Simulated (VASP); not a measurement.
# CuF2 (I4/mmm) in VASP: settings compared

CuF2 is run at these levels: BLYP, LDA, PBEsol, r2SCAN; tasks: single point.

Everything below comes from runs of VASP 6.6.1. Logs are shortened: lines on timing, memory, paths and dates and some standing lists are left out, and cuts for length are marked.

### Step 1. The cell of the first run

Symmetry: I4/mmm, No. 139, tetragonal system. The conventional cell has a = 3.733 Å, b = 3.733 Å, c = 11.934 Å, α = 90.00°, β = 90.00°, γ = 90.00°. Cu (site symmetry 4/mmm) has 4 F at 1.87 Å within 2.5 Å. F (site symmetry mmm) has 2 Cu at 1.87 Å within 2.5 Å.

### Step 2. Single point, BLYP

Input file INCAR:

```
PREC     = Accurate       # precision mode
ENCUT    = 600            # plane-wave cutoff, eV
EDIFF    = 1E-6           # SCF threshold, eV
ISMEAR   = 1              # smearing method
SIGMA    = 0.3            # smearing width, eV
LREAL    = False          # projectors in reciprocal space
LASPH    = True           # aspherical terms in the spheres
NELM     = 120            # most SCF steps
ALGO     = Normal         # electronic algorithm
ISIF     = 2              # what is computed and relaxed
LWAVE    = False          # write WAVECAR
LCHARG   = False          # write CHGCAR
GGA      = B5             # functional
ALDAX    = 1.0          
AGGAX    = 1.0          
AGGAC    = 1.0          
ALDAC    = 0.0          
NBANDS   = 20             # bands
GGA_COMPAT= False
```

Input file KPOINTS:

```
Automatic mesh
0
Gamma
  7 7 7
```

Input file POSCAR:

```
CuF2
1.0
   -1.8663990000      1.8663990000      5.9669310000
    1.8663990000     -1.8663990000      5.9669310000
    1.8663990000      1.8663990000     -5.9669310000
Cu F
1 2
Direct
    0.0000000000      0.0000000000      0.0000000000
    0.5000000000      0.0000000000      0.5000000000
    0.0000000000      0.5000000000      0.5000000000
```

Potentials or basis: VASP PAW PBE potentials, release 64 (Cu, F).

Command:

```console
cat potpaw_PBE.64/Cu/POTCAR potpaw_PBE.64/F/POTCAR > POTCAR
mpirun -np 1 vasp_std > vasp.out
```

OUTCAR:

```text
PREC = Accurate
   ENCUT = 600
   EDIFF = 1E-6
   ISMEAR = 1
   LREAL = False
   LASPH = True
   NELM = 120
   ISIF = 2
   GGA = B5

 ion  position               nearest neighbor table
   1  0.000  0.000  0.000-   2 1.87   3 1.87   3 1.87   2 1.87
   2  0.500  0.000  0.500-   1 1.87   1 1.87
   3  0.000  0.500  0.500-   1 1.87   1 1.87

  LATTYP: Found a body centered tetragonal cell.
 ALAT       =     3.7327980000
 C/A-ratio  =     3.1970286096

  Lattice vectors:

 A1 = (  -1.8663990000,   1.8663990000,   5.9669310000)
 A2 = (   1.8663990000,  -1.8663990000,   5.9669310000)
 A3 = (   1.8663990000,   1.8663990000,  -5.9669310000)

Analysis of symmetry for initial positions (statically):
=====================================================================
 Subroutine PRICEL returns:
 Original cell was already a primitive cell.

 Routine SETGRP: Setting up the symmetry group for a
 body centered tetragonal supercell.

 Subroutine GETGRP returns: Found 16 space group operations
 (whereof 16 operations were pure point group operations)
 out of a pool of 16 trial point group operations.

The static configuration has the point symmetry D_4h.

Analysis of symmetry for dynamics (positions and initial velocities):
=====================================================================
 Subroutine PRICEL returns:
 Original cell was already a primitive cell.

 Routine SETGRP: Setting up the symmetry group for a
 body centered tetragonal supercell.

 Subroutine GETGRP returns: Found 16 space group operations
 (whereof 16 operations were pure point group operations)
 out of a pool of 16 trial point group operations.

The dynamic configuration has the point symmetry D_4h.

 Subroutine INISYM returns: Found 16 space group operations
 (whereof 16 operations are pure point group operations),
 and found     1 'primitive' translations

----------------------------------------------------------------------------------------

                                     Primitive cell

  volume of cell :      83.1419

  direct lattice vectors                    reciprocal lattice vectors
    -1.866399000  1.866399000  5.966931000     0.000000000  0.267895557  0.083795170
     1.866399000 -1.866399000  5.966931000     0.267895557  0.000000000  0.083795170
     1.866399000  1.866399000 -5.966931000     0.267895557  0.267895557  0.000000000

  length of vectors
     6.524657540  6.524657540  6.524657540     0.280694959  0.280694959  0.378861530

  position of ions in fractional coordinates (direct lattice)
     0.000000000  0.000000000  0.000000000
     0.500000000  0.000000000  0.500000000
     0.000000000  0.500000000  0.500000000

  ion indices of the primitive-cell ions
   primitive index   ion index
                 1           1
                 2           2
                 3           3

----------------------------------------------------------------------------------------

 KPOINTS: Automatic mesh

Automatic generation of k-mesh.
 Grid dimensions read from file:
 generate k-points for:    7    7    7

 Generating k-lattice:

  Cartesian coordinates                     Fractional coordinates (reciprocal lattice)
     0.000000000  0.038270794  0.011970739     0.142857143  0.000000000  0.000000000
     0.038270794  0.000000000  0.011970739     0.000000000  0.142857143  0.000000000
     0.038270794  0.038270794  0.000000000     0.000000000  0.000000000  0.142857143

  Length of vectors
     0.040099280  0.040099280  0.054123076

  Shift w.r.t. Gamma in fractional coordinates (k-lattice)
     0.000000000  0.000000000  0.000000000

 Subroutine IBZKPT returns following result:
 ===========================================

 Found     40 irreducible k-points:

 Following reciprocal coordinates:
            Coordinates               Weight
  0.000000  0.000000  0.000000      1.000000
  0.142857 -0.000000  0.000000      8.000000
  0.285714  0.000000  0.000000      8.000000
  0.428571 -0.000000  0.000000      8.000000
  0.142857  0.142857  0.000000      8.000000
  0.285714  0.142857  0.000000     16.000000
[... 16 lines left out ...]
 -0.142857  0.285714  0.142857      8.000000
 -0.428571  0.428571  0.142857      8.000000
 [... further k-points ...]
   k-points           NKPTS =     40   k-points in BZ     NKDIM =     40   number of bands    NBANDS=     20
   number of dos      NEDOS =    301   number of ions     NIONS =      3
   total plane-waves  NPLWV = 157464
   dimension x,y,z NGX =    54 NGY =   54 NGZ =   54
   dimension x,y,z NGXF=   108 NGYF=  108 NGZF=  108
   ions per type =               1   2
   NGX,Y,Z   is equivalent  to a cutoff of  13.76, 13.76, 13.76 a.u.
   NGXF,Y,Z  is equivalent  to a cutoff of  27.52, 27.52, 27.52 a.u.
 SYSTEM =  unknown system
   PREC   = accura    normal or accurate (medium, high low for compatibility)
   ISTART =      0    job   : 0-new  1-cont  2-samecut
   ICHARG =      2    charge: 1-file 2-atom 10-const
   ISPIN  =      1    spin polarized calculation?
   LNONCOLLINEAR =      F non collinear calculations
   LSORBIT =      F    spin-orbit coupling
   LASPH  =      T    aspherical Exc in radial PAW
   ENCUT  =  600.0 eV  44.10 Ry    6.64 a.u.  13.03 13.03 13.03*2*pi/ulx,y,z
   NELM   =    120;   NELMIN=  2; NELMDL= -5     # of ELM steps
   EDIFF  = 0.1E-05   stopping-criterion for ELM
   LREAL  =      F    real-space projection
   EDIFFG = 0.1E-04   stopping-criterion for IOM
   NSW    =      0    number of steps for IOM
   IBRION =     -1    ionic relax: 0-MD 1-quasi-New 2-CG
   NFREE  =      0    steps in history (QN), initial steepest desc. (CG)
   ISIF   =      2    stress and relaxation
   ISYM   =      2    0-nonsym 1-usesym 2-fastsym
   POTIM  = 0.5000    time-step for ionic-motion
   TEBEG  =    0.0;   TEEND  =   0.0 temperature during run
   PSTRESS=    0.0 pullay stress
   NELECT =      25.0000    total number of electrons
   NUPDOWN=      -1.0000    fix difference up-down
   EMIN   =  10.00;   EMAX   =-10.00  energy-range for DOS
   EFERMI =   0.00;   METHOD = LEGACY
   ISMEAR =     1;   SIGMA  =   0.30  broadening in eV -4-tet -1-fermi 0-gaus
   EFERMI_NEDOS =   21; number of points for ismear=-14 and -15
   IALGO  =     38    algorithm
   IMIX   =      4    mixing-type and parameters
     AMIX     =   0.40;   BMIX     =  1.00
     AMIX_MAG =   1.60;   BMIX_MAG =  1.00
  volume/ion in A,a.u.               =      27.71       187.02
  Fermi-wavevector in a.u.,A,eV,Ry     =   1.096768  2.072591 16.366454  1.202900
  Thomas-Fermi vector in A             =   2.233116
   LORBIT       =      0    0 simple, 1 ext, 2 COOP (PROOUT), +10 PAW based schemes
   GGA     = B5    functional components
   LHFCALC =     F    Hartree Fock is set to
   AEXX    =    0.0000 exact exchange contribution
   IVDW    =     0    specifies the selected vdW correction
   LEPSILON=     F    determine dielectric tensor
   LRPA    =     F    only Hartree local field effects (RPA)
 non-spin polarized calculation
 Methfessel and Paxton  Order N= 1 SIGMA  =   0.30
  energy-cutoff  :      600.00
  volume of cell :       83.14
 maximum number of plane-waves:      2816
 NGX is ok and might be reduce to    54
   NGX = 27   NGY = 27   NGZ = 27

 number of electron      25.0000000 magnetization

 Free energy of the ion-electron system (eV)
  ---------------------------------------------------
  ext. energy  EPLUGINS =         0.00000000
  ---------------------------------------------------
  free energy    TOTEN  =       -11.12166743 eV

  energy without entropy =      -11.11979001  energy(sigma->0) =      -11.12104163

 E-fermi :  -3.1371     XC(G=0):  -5.3861

 val. band max:       -3.2695892481   @ k =  -0.4286   0.4286   0.2857
 cond. band min:      -2.9608470761   @ k =  -0.2857   0.2857   0.1429
 fundamental gap:      0.3087421720
 Fermi energy:        -3.1370790364

 k-point     1 :       0.0000    0.0000    0.0000
  band No.  band energies     occupation
      1     -25.5725      2.00000
      2     -24.8703      2.00000
      3      -8.1596      2.00000
      4      -8.1596      2.00000
      5      -6.8598      2.00000
      6      -5.7777      2.00000
[... 12 lines left out ...]
     19      11.8417      0.00000
     20      11.8417      0.00000

 k-point     2 :       0.1429   -0.0000    0.0000
  band No.  band energies     occupation
      1     -25.5250      2.00000
      2     -24.8892      2.00000
      3      -8.5030      2.00000
      4      -8.1179      2.00000
      5      -6.8776      2.00000
      6      -6.0085      2.00000
[... 12 lines left out ...]
     19      11.8060      0.00000
     20      12.0012      0.00000

 k-point     3 :       0.2857    0.0000    0.0000
  band No.  band energies     occupation
      1     -25.4013      2.00000
      2     -24.9483      2.00000
      3      -9.1604      2.00000
      4      -8.0027      2.00000
      5      -6.9333      2.00000
      6      -6.5220      2.00000
[... 12 lines left out ...]
     19      11.4719      0.00000
     20      12.2839      0.00000

 k-point     4 :       0.4286   -0.0000    0.0000
  band No.  band energies     occupation
      1     -25.2561      2.00000
      2     -25.0407      2.00000
      3      -9.6113      2.00000
      4      -7.8697      2.00000
      5      -6.9936      2.00000
      6      -6.8678      2.00000
[... 12 lines left out ...]
     19      10.6719      0.00000
     20      12.4531      0.00000

 k-point     5 :       0.1429    0.1429    0.0000
  band No.  band energies     occupation
      1     -25.4796      2.00000
      2     -24.9050      2.00000
      3      -8.5531      2.00000
      4      -8.3999      2.00000
      5      -6.8898      2.00000
      6      -6.4849      2.00000
[... 12 lines left out ...]
     19       9.9891      0.00000
     20      11.2095      0.00000
[... 353 lines left out ...]
      6      -6.9564      2.00000
[... 12 lines left out ...]
     19       8.7060      0.00000
     20       8.8896      0.00000

 k-point    22 :      -0.2857    0.2857    0.1429
  band No.  band energies     occupation
      1     -25.2241      2.00000
      2     -25.0384      2.00000
      3      -9.6401      2.00000
      4      -8.3058      2.00000
      5      -7.3185      2.00000
      6      -6.9844      2.00000
[... 12 lines left out ...]
     19      10.8497      0.00000
     20      11.1676      0.00000

 k-point    23 :      -0.1429    0.2857    0.1429
  band No.  band energies     occupation
      1     -25.2562      2.00000
      2     -25.0407      2.00000
      3      -9.6113      2.00000
      4      -7.8696      2.00000
      5      -6.9925      2.00000
      6      -6.8678      2.00000
[... 12 lines left out ...]
     19      11.5763      0.00000
     20      12.5375      0.00000

 k-point    24 :      -0.4286    0.4286    0.1429
  band No.  band energies     occupation
      1     -25.1490      2.00000
      2     -25.0352      2.00000
      3      -9.7889      2.00000
      4      -8.9632      2.00000
      5      -7.8392      2.00000
      6      -6.9697      2.00000
[... 12 lines left out ...]
     19      10.3259      0.00000
     20      10.3919      0.00000

 [... further k-points ...]

------------------------ aborting loop because EDIFF is reached ----------------------------------------

  FORCE on cell =-STRESS in cart. coord.  units (eV):
  Direction    XX          YY          ZZ          XY          YZ          ZX
  --------------------------------------------------------------------------------------
  -------------------------------------------------------------------------------------
  Total        1.5060865      1.5060865     -0.0784091      0.0000000      0.0000000      0.0000000
  in kB       29.0228797     29.0228797     -1.5109738      0.0000000      0.0000000      0.0000000
  external PRESSURE =      18.8449285 kB  Pullay stress =       0.0000000 kB

 VOLUME and BASIS-vectors are now :
 -----------------------------------------------------------------------------
  energy-cutoff  :      600.00
  volume of cell :       83.14
      direct lattice vectors                 reciprocal lattice vectors
    -1.866399000  1.866399000  5.966931000     0.000000000  0.267895557  0.083795170
     1.866399000 -1.866399000  5.966931000     0.267895557  0.000000000  0.083795170
     1.866399000  1.866399000 -5.966931000     0.267895557  0.267895557  0.000000000

 POSITION                                       TOTAL-FORCE (eV/Angst)
 -----------------------------------------------------------------------------------
      0.00000      0.00000      0.00000         0.000000     -0.000000      0.000000
      0.00000      1.86640      0.00000        -0.000000      0.000000      0.000000
      1.86640      0.00000      0.00000         0.000000     -0.000000     -0.000000
 -----------------------------------------------------------------------------------
    total drift:                                0.000000      0.000000     -0.000000

  FREE ENERGIE OF THE ION-ELECTRON SYSTEM (eV)
  ---------------------------------------------------
  free  energy   TOTEN  =       -11.1216674345 eV

  energy  without entropy=      -11.1197900061  energy(sigma->0) =      -11.12104163
```

Run time: 7.2 min. Hardware: 1 thread of Intel Xeon 8259CL, shared host; peak memory 0.42 GiB.

Results:

- Free energy: -11.1217 eV
- Pressure: 1.9 GPa
- Band gap on the k mesh: zero (an odd number of electrons rules out a gap without spin polarisation)

Levels at points of the mesh, in eV from the Fermi level:
```
           k point  band 11  band 12  band 13  band 14  band 15  band 16
(0.00, 0.00, 0.00)    -1.65    -1.46    -1.45     3.72     7.44     8.46
```

Caveat: so wide a smearing shifts energies and pressures; the PAW data sets were made with another functional, which shifts forces and pressure a little; an odd number of electrons without spin polarisation forces a metal; a magnetic or distorted state may lie lower.

### Step 3. Single point, LDA

Input file INCAR:

```
  PREC = Accurate
  ENCUT = 600
  EDIFF = 1E-6
  ISMEAR = 1
  SIGMA = 0.3
  LREAL = F
  LASPH = T
  NELM = 120
  ALGO = Normal
  ISIF = 2
  LWAVE = F
  LCHARG = F
  NBANDS = 20
  GGA_COMPAT = F
```

KPOINTS is that of step 2.

POSCAR is that of step 2.

Potentials or basis: VASP PAW LDA potentials, release 64 (Cu, F).

Command:

```console
cat potpaw_LDA.64/Cu/POTCAR potpaw_LDA.64/F/POTCAR > POTCAR
mpirun -np 1 vasp_std > vasp.out
```

Wall time 7.2 min (1 thread of Intel Xeon 8259CL, shared host); peak memory 0.33 GiB.

It converged, with:

```yaml
Free_energy: -13.1692 eV
Pressure: -3.3 GPa
Band_gap_on_the_k_mesh: zero (an odd number of electrons rules out a gap without spin polarisation)
```

Stress tensor (GPa, compression positive):
```
-4.90  0.00  0.00
 0.00 -4.90  0.00
 0.00  0.00 -0.21
```

Levels at points of the mesh, in eV from the Fermi level:
| k point | band 11 | band 12 | band 13 | band 14 | band 15 | band 16 |
| --- | --- | --- | --- | --- | --- | --- |
| (0.00, 0.00, 0.00) | -1.46 | -1.46 | -1.27 | 3.91 | 7.78 | 8.54 |

Caveat: the cell stands under tension; so wide a smearing shifts energies and pressures; an odd number of electrons without spin polarisation forces a metal; a magnetic or distorted state may lie lower.

[end of part 1 of 3]
